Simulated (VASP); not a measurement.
# GaP (F-43m) in VASP: a series of runs

The runs below take GaP through single point, with LDA.

All numbers are computed with VASP 6.6.1; they aren't measurements. Logs are shortened: lines on timing, memory, paths and dates and some standing lists are left out, and cuts for length are marked.

**1. The cell of the first run**

It takes space group F-43m (No. 216, cubic). The conventional cell has a = 5.396 Å, b = 5.396 Å, c = 5.396 Å, α = 90.00°, β = 90.00°, γ = 90.00°. Around Ga (site symmetry -43m) lie 4 P at 2.34 Å. P (site symmetry -43m) is surrounded by 4 Ga at 2.34 Å.

**2. Single point, LDA (hydrostatic strain -1%)**

INCAR

```
SYSTEM = GaP
ALGO = Normal
EDIFF = 1E-7
ENCUT = 520
GGA = CA
ISIF = 2
ISMEAR = 0
LASPH = .TRUE.
LCHARG = .FALSE.
LREAL = .FALSE.
LUSENCCL = .FALSE.
LWAVE = .FALSE.
NBANDS = 16
NELM = 100
PREC = Accurate
SIGMA = 0.01
```

KPOINTS

```
k-points
0
G
  6 6 6
  0 0 0
```

POSCAR

```
GaP
1.0
    0.0000000000      2.6979975000      2.6979975000
    2.6979975000      0.0000000000      2.6979975000
    2.6979975000      2.6979975000      0.0000000000
Ga P
1 1
Direct
    0.0000000000      0.0000000000      0.0000000000
    0.7500000000      0.7500000000      0.7500000000
```

Potentials or basis: VASP PAW LDA potentials, release 64 (Ga_d, P).

Started as:

```bash
$ cat potpaw_LDA.64/Ga_d/POTCAR potpaw_LDA.64/P/POTCAR > POTCAR
$ mpirun -np 1 vasp_std > vasp.out
```

OUTCAR:

```text
SYSTEM = GaP
   EDIFF = 1E-7
   ENCUT = 520
   GGA = CA
   ISIF = 2
   ISMEAR = 0
   LASPH = .TRUE.
   LREAL = .FALSE.
   NELM = 100
   PREC = Accurate

 ion  position               nearest neighbor table
   1  0.000  0.000  0.000-   2 2.34   2 2.34   2 2.34   2 2.34
   2  0.750  0.750  0.750-   1 2.34   1 2.34   1 2.34   1 2.34

  LATTYP: Found a face centered cubic cell.
 ALAT       =     5.3959950000

  Lattice vectors:

 A1 = (   0.0000000000,   2.6979975000,   2.6979975000)
 A2 = (   2.6979975000,   0.0000000000,   2.6979975000)
 A3 = (   2.6979975000,   2.6979975000,   0.0000000000)

Analysis of symmetry for initial positions (statically):
=====================================================================
 Subroutine PRICEL returns:
 Original cell was already a primitive cell.

 Routine SETGRP: Setting up the symmetry group for a
 face centered cubic supercell.

 Subroutine GETGRP returns: Found 24 space group operations
 (whereof 24 operations were pure point group operations)
 out of a pool of 48 trial point group operations.

The static configuration has the point symmetry T_d .

Analysis of symmetry for dynamics (positions and initial velocities):
=====================================================================
 Subroutine PRICEL returns:
 Original cell was already a primitive cell.

 Routine SETGRP: Setting up the symmetry group for a
 face centered cubic supercell.

 Subroutine GETGRP returns: Found 24 space group operations
 (whereof 24 operations were pure point group operations)
 out of a pool of 48 trial point group operations.

The dynamic configuration has the point symmetry T_d .

 Subroutine INISYM returns: Found 24 space group operations
 (whereof 24 operations are pure point group operations),
 and found     1 'primitive' translations

----------------------------------------------------------------------------------------

                                     Primitive cell

  volume of cell :      39.2785

  direct lattice vectors                    reciprocal lattice vectors
     0.000000000  2.697997500  2.697997500    -0.185322633  0.185322633  0.185322633
     2.697997500  0.000000000  2.697997500     0.185322633 -0.185322633  0.185322633
     2.697997500  2.697997500  0.000000000     0.185322633  0.185322633 -0.185322633

  length of vectors
     3.815544656  3.815544656  3.815544656     0.320988216  0.320988216  0.320988216

  position of ions in fractional coordinates (direct lattice)
     0.000000000  0.000000000  0.000000000
     0.750000000  0.750000000  0.750000000

  ion indices of the primitive-cell ions
   primitive index   ion index
                 1           1
                 2           2

----------------------------------------------------------------------------------------

 KPOINTS: k-points

Automatic generation of k-mesh.
 Grid dimensions read from file:
 generate k-points for:    6    6    6

 Generating k-lattice:

  Cartesian coordinates                     Fractional coordinates (reciprocal lattice)
    -0.030887105  0.030887105  0.030887105     0.166666667  0.000000000  0.000000000
     0.030887105 -0.030887105  0.030887105     0.000000000  0.166666667  0.000000000
     0.030887105  0.030887105 -0.030887105     0.000000000  0.000000000  0.166666667

  Length of vectors
     0.053498036  0.053498036  0.053498036

  Shift w.r.t. Gamma in fractional coordinates (k-lattice)
     0.000000000  0.000000000  0.000000000

 Subroutine IBZKPT returns following result:
 ===========================================

 Found     16 irreducible k-points:

 Following reciprocal coordinates:
            Coordinates               Weight
  0.000000  0.000000  0.000000      1.000000
  0.166667  0.000000  0.000000      8.000000
  0.333333  0.000000  0.000000      8.000000
  0.500000  0.000000  0.000000      4.000000
  0.166667  0.166667  0.000000      6.000000
  0.333333  0.166667  0.000000     24.000000
[... 8 lines left out ...]
 -0.333333  0.333333  0.166667     24.000000
 -0.333333  0.500000  0.166667     12.000000
   k-points           NKPTS =     16   k-points in BZ     NKDIM =     16   number of bands    NBANDS=     16
   number of dos      NEDOS =    301   number of ions     NIONS =      2
   total plane-waves  NPLWV =  21952
   dimension x,y,z NGX =    28 NGY =   28 NGZ =   28
   dimension x,y,z NGXF=    56 NGYF=   56 NGZF=   56
   ions per type =               1   1
   NGX,Y,Z   is equivalent  to a cutoff of  12.20, 12.20, 12.20 a.u.
   NGXF,Y,Z  is equivalent  to a cutoff of  24.40, 24.40, 24.40 a.u.
 SYSTEM =  GaP
   PREC   = accura    normal or accurate (medium, high low for compatibility)
   ISTART =      0    job   : 0-new  1-cont  2-samecut
   ICHARG =      2    charge: 1-file 2-atom 10-const
   ISPIN  =      1    spin polarized calculation?
   LNONCOLLINEAR =      F non collinear calculations
   LSORBIT =      F    spin-orbit coupling
   LASPH  =      T    aspherical Exc in radial PAW
   ENCUT  =  520.0 eV  38.22 Ry    6.18 a.u.   7.09  7.09  7.09*2*pi/ulx,y,z
   NELM   =    100;   NELMIN=  2; NELMDL= -5     # of ELM steps
   EDIFF  = 0.1E-06   stopping-criterion for ELM
   LREAL  =      F    real-space projection
   EDIFFG = 0.1E-05   stopping-criterion for IOM
   NSW    =      0    number of steps for IOM
   IBRION =     -1    ionic relax: 0-MD 1-quasi-New 2-CG
   NFREE  =      0    steps in history (QN), initial steepest desc. (CG)
   ISIF   =      2    stress and relaxation
   ISYM   =      2    0-nonsym 1-usesym 2-fastsym
   POTIM  = 0.5000    time-step for ionic-motion
   TEBEG  =    0.0;   TEEND  =   0.0 temperature during run
   PSTRESS=    0.0 pullay stress
   NELECT =      18.0000    total number of electrons
   NUPDOWN=      -1.0000    fix difference up-down
   EMIN   =  10.00;   EMAX   =-10.00  energy-range for DOS
   EFERMI =   0.00;   METHOD = LEGACY
   ISMEAR =     0;   SIGMA  =   0.01  broadening in eV -4-tet -1-fermi 0-gaus
   EFERMI_NEDOS =   21; number of points for ismear=-14 and -15
   IALGO  =     38    algorithm
   IMIX   =      4    mixing-type and parameters
     AMIX     =   0.40;   BMIX     =  1.00
     AMIX_MAG =   1.60;   BMIX_MAG =  1.00
  volume/ion in A,a.u.               =      19.64       132.53
  Fermi-wavevector in a.u.,A,eV,Ry     =   1.262159  2.385135 21.674703  1.593046
  Thomas-Fermi vector in A             =   2.395582
   LORBIT       =      0    0 simple, 1 ext, 2 COOP (PROOUT), +10 PAW based schemes
   GGA     = CA    functional components
   LHFCALC =     F    Hartree Fock is set to
   AEXX    =    0.0000 exact exchange contribution
   IVDW    =     0    specifies the selected vdW correction
   LEPSILON=     F    determine dielectric tensor
   LRPA    =     F    only Hartree local field effects (RPA)
 non-spin polarized calculation
 Gauss-broadening in eV      SIGMA  =   0.01
  energy-cutoff  :      520.00
  volume of cell :       39.28
 maximum number of plane-waves:      1067
   NGX = 15   NGY = 15   NGZ = 15

 number of electron      18.0000000 magnetization

 Free energy of the ion-electron system (eV)
  ---------------------------------------------------
  ext. energy  EPLUGINS =         0.00000000
  ---------------------------------------------------
  free energy    TOTEN  =       -10.43523526 eV

  energy without entropy =      -10.43523526  energy(sigma->0) =      -10.43523526

 E-fermi :   4.9412     XC(G=0): -10.2973

 val. band max:        4.8279159200   @ k =   0.0000   0.0000   0.0000
 cond. band min:       6.2570961252   @ k =   0.5000   0.5000   0.0000
 fundamental gap:      1.4291802052
 Fermi energy:         4.9411855145

 k-point     1 :       0.0000    0.0000    0.0000
  band No.  band energies     occupation
      1      -9.9406      2.00000
      2      -9.9406      2.00000
      3      -9.9406      2.00000
      4      -9.8334      2.00000
      5      -9.8334      2.00000
      6      -7.9140      2.00000
[... 8 lines left out ...]
     15      14.6645      0.00000
     16      14.6645      0.00000

 k-point     2 :       0.1667    0.0000    0.0000
  band No.  band energies     occupation
      1      -9.9645      2.00000
      2      -9.9321      2.00000
      3      -9.9321      2.00000
      4      -9.8333      2.00000
      5      -9.8333      2.00000
      6      -7.5437      2.00000
[... 8 lines left out ...]
     15      13.7730      0.00000
     16      14.7387      0.00000

 k-point     3 :       0.3333    0.0000    0.0000
  band No.  band energies     occupation
      1     -10.0066      2.00000
      2      -9.9186      2.00000
      3      -9.9186      2.00000
      4      -9.8295      2.00000
      5      -9.8295      2.00000
      6      -6.5501      2.00000
[... 8 lines left out ...]
     15      14.4723      0.00000
     16      14.4723      0.00000

 k-point     4 :       0.5000    0.0000    0.0000
  band No.  band energies     occupation
      1     -10.0257      2.00000
      2      -9.9139      2.00000
      3      -9.9139      2.00000
      4      -9.8253      2.00000
      5      -9.8253      2.00000
      6      -5.7285      2.00000
[... 8 lines left out ...]
     15      16.5872      0.00000
     16      16.5872      0.00000

 k-point     5 :       0.1667    0.1667    0.0000
  band No.  band energies     occupation
      1      -9.9791      2.00000
      2      -9.9236      2.00000
      3      -9.9236      2.00000
      4      -9.8417      2.00000
      5      -9.8274      2.00000
      6      -7.4210      2.00000
[... 8 lines left out ...]
     15      15.1039      0.00000
     16      15.6008      0.00000

 k-point     6 :       0.3333    0.1667    0.0000
  band No.  band energies     occupation
      1     -10.0106      2.00000
      2      -9.9117      2.00000
      3      -9.9079      2.00000
      4      -9.8458      2.00000
      5      -9.8226      2.00000
      6      -6.6239      2.00000
[... 8 lines left out ...]
     15      15.6094      0.00000
     16      16.3945      0.00000

 k-point     7 :       0.5000    0.1667    0.0000
  band No.  band energies     occupation
      1     -10.0285      2.00000
      2      -9.9087      2.00000
      3      -9.9017      2.00000
      4      -9.8382      2.00000
      5      -9.8228      2.00000
      6      -5.5843      2.00000
[... 8 lines left out ...]
     15      16.6026      0.00000
     16      17.1003      0.00000

 k-point     8 :      -0.3333    0.1667    0.0000
  band No.  band energies     occupation
      1     -10.0207      2.00000
      2      -9.9109      2.00000
      3      -9.9068      2.00000
      4      -9.8324      2.00000
      5      -9.8300      2.00000
      6      -5.8933      2.00000
[... 8 lines left out ...]
     15      15.5578      0.00000
     16      17.2746      0.00000

 k-point     9 :      -0.1667    0.1667    0.0000
  band No.  band energies     occupation
      1      -9.9923      2.00000
      2      -9.9220      2.00000
      3      -9.9186      2.00000
      4      -9.8376      2.00000
      5      -9.8291      2.00000
      6      -6.9590      2.00000
[... 8 lines left out ...]
     15      15.0953      0.00000
     16      16.4142      0.00000

 k-point    10 :       0.3333    0.3333    0.0000
  band No.  band energies     occupation
      1     -10.0383      2.00000
      2      -9.8882      2.00000
      3      -9.8882      2.00000
      4      -9.8622      2.00000
      5      -9.8155      2.00000
      6      -6.0690      2.00000
[... 8 lines left out ...]
     15      16.3104      0.00000
     16      19.2744      0.00000

 k-point    11 :       0.5000    0.3333    0.0000
  band No.  band energies     occupation
      1     -10.0488      2.00000
      2      -9.8862      2.00000
      3      -9.8792      2.00000
      4      -9.8611      2.00000
      5      -9.8153      2.00000
      6      -5.1434      2.00000
[... 8 lines left out ...]
     15      16.8301      0.00000
     16      18.2119      0.00000

 k-point    12 :      -0.3333    0.3333    0.0000
  band No.  band energies     occupation
      1     -10.0370      2.00000
      2      -9.8996      2.00000
      3      -9.8866      2.00000
      4      -9.8459      2.00000
      5      -9.8259      2.00000
      6      -5.0239      2.00000
[... 8 lines left out ...]
     15      14.4003      0.00000
     16      19.8905      0.00000

 k-point    13 :       0.5000    0.5000    0.0000
  band No.  band energies     occupation
      1     -10.0631      2.00000
      2      -9.8736      2.00000
      3      -9.8697      2.00000
      4      -9.8697      2.00000
      5      -9.8096      2.00000
      6      -4.7671      2.00000
[... 8 lines left out ...]
     15      17.3279      0.00000
     16      17.8827      0.00000

 k-point    14 :       0.5000    0.3333    0.1667
  band No.  band energies     occupation
      1     -10.0303      2.00000
      2      -9.9037      2.00000
      3      -9.8913      2.00000
      4      -9.8494      2.00000
      5      -9.8216      2.00000
      6      -5.7318      2.00000
[... 8 lines left out ...]
     15      16.6913      0.00000
     16      18.2009      0.00000

 k-point    15 :      -0.3333    0.3333    0.1667
  band No.  band energies     occupation
      1     -10.0362      2.00000
      2      -9.9039      2.00000
      3      -9.8840      2.00000
      4      -9.8457      2.00000
      5      -9.8251      2.00000
      6      -5.0207      2.00000
[... 8 lines left out ...]
     15      17.3704      0.00000
     16      17.6799      0.00000

 k-point    16 :      -0.3333    0.5000    0.1667
  band No.  band energies     occupation
      1     -10.0478      2.00000
      2      -9.8914      2.00000
      3      -9.8758      2.00000
      4      -9.8563      2.00000
      5      -9.8190      2.00000
      6      -4.6876      2.00000
[... 8 lines left out ...]
     15      16.8227      0.00000
     16      18.5766      0.00000

------------------------ aborting loop because EDIFF is reached ----------------------------------------

  FORCE on cell =-STRESS in cart. coord.  units (eV):
  Direction    XX          YY          ZZ          XY          YZ          ZX
  --------------------------------------------------------------------------------------
  -------------------------------------------------------------------------------------
  Total       -0.0209307     -0.0209307     -0.0209307      0.0000000      0.0000000      0.0000000
  in kB       -0.8537696     -0.8537696     -0.8537696      0.0000000      0.0000000      0.0000000
  external PRESSURE =      -0.8537696 kB  Pullay stress =       0.0000000 kB

 VOLUME and BASIS-vectors are now :
 -----------------------------------------------------------------------------
  energy-cutoff  :      520.00
  volume of cell :       39.28
      direct lattice vectors                 reciprocal lattice vectors
     0.000000000  2.697997500  2.697997500    -0.185322633  0.185322633  0.185322633
     2.697997500  0.000000000  2.697997500     0.185322633 -0.185322633  0.185322633
     2.697997500  2.697997500  0.000000000     0.185322633  0.185322633 -0.185322633

 POSITION                                       TOTAL-FORCE (eV/Angst)
 -----------------------------------------------------------------------------------
      0.00000      0.00000      0.00000        -0.000000     -0.000000     -0.000000
      4.04700      4.04700      4.04700         0.000000      0.000000      0.000000
 -----------------------------------------------------------------------------------
    total drift:                               -0.000000     -0.000000     -0.000000

  FREE ENERGIE OF THE ION-ELECTRON SYSTEM (eV)
  ---------------------------------------------------
  free  energy   TOTEN  =       -10.4352352593 eV

  energy  without entropy=      -10.4352352593  energy(sigma->0) =      -10.43523526
```

Run time: 25 s. Hardware: 1 × NVIDIA H100 80GB with 1 thread of AMD EPYC 7R13 (Zen 3), shared host; peak memory 1.3 GiB.

What came out:

```yaml
Free_energy: -10.4352 eV
Pressure: -0.1 GPa
Band_gap_on_the_k_mesh: 1.43 eV, indirect (least direct gap 1.89 eV)
```

Levels at points of the mesh, in eV from the valence-band top:
```
           k point  band 6  band 7  band 8  band 9  band 10  band 11  band 12  band 13
(0.00, 0.00, 0.00)  -12.74    0.00    0.00    0.00     1.89     3.78     3.78     3.78
(0.50, 0.00, 0.00)  -10.56   -6.89   -1.18   -1.18     1.60     4.62     4.62     8.10
(0.50, 0.50, 0.00)   -9.59   -6.99   -2.82   -2.82     1.43     1.65    10.68    10.68
```

A k mesh can miss the band edges.

**3. Single point, LDA (hydrostatic strain -2%)**

INCAR

```
PREC = Accurate ; ENCUT = 520
EDIFF = 1E-6 ; ISMEAR = 0
SIGMA = 0.01 ; LREAL = F
LASPH = T ; NELM = 100
ALGO = Normal ; ISIF = 2
LWAVE = F ; LCHARG = T
GGA = CA ; LELF = T
LVHAR = T ; NBANDS = 16
LUSENCCL = F
```

KPOINTS

```
Automatic mesh
0
Gamma
  6 6 6
```

POSCAR

```
GaP
1.0
    0.0000000000      2.6707450000      2.6707450000
    2.6707450000      0.0000000000      2.6707450000
    2.6707450000      2.6707450000      0.0000000000
Ga P
1 1
Direct
    0.0000000000      0.0000000000      0.0000000000
    0.7500000000      0.7500000000      0.7500000000
```

Potentials or basis: VASP PAW LDA potentials, release 64 (Ga_d, P).

Started as:

```bash
$ cat potpaw_LDA.64/Ga_d/POTCAR potpaw_LDA.64/P/POTCAR > POTCAR
$ mpirun -np 1 vasp_std > vasp.out
```

Wall time 23 s (1 × NVIDIA H100 80GB with 1 thread of AMD EPYC 7R13 (Zen 3), shared host); peak memory 1.2 GiB.

Results (log left out):

* Free energy: -10.4253 eV
* Pressure: 2.8 GPa
* Band gap on the k mesh: 1.36 eV, indirect (least direct gap 2.14 eV)

Levels at points of the mesh, in eV from the valence-band top:
```tsv
k point	band 5	band 6	band 7	band 8	band 9	band 10	band 11	band 12	band 13	band 14
(0.00, 0.00, 0.00)	-14.71	-12.98	0.00	0.00	0.00	2.14	3.77	3.77	3.77	8.76
(0.50, 0.00, 0.00)	-14.71	-10.69	-7.07	-1.22	-1.22	1.70	4.61	4.61	8.15	11.09
(0.50, 0.50, 0.00)	-14.69	-9.69	-7.14	-2.93	-2.93	1.36	1.61	10.91	10.91	11.54
```

A k mesh can miss the band edges.

[end of part 1 of 2]
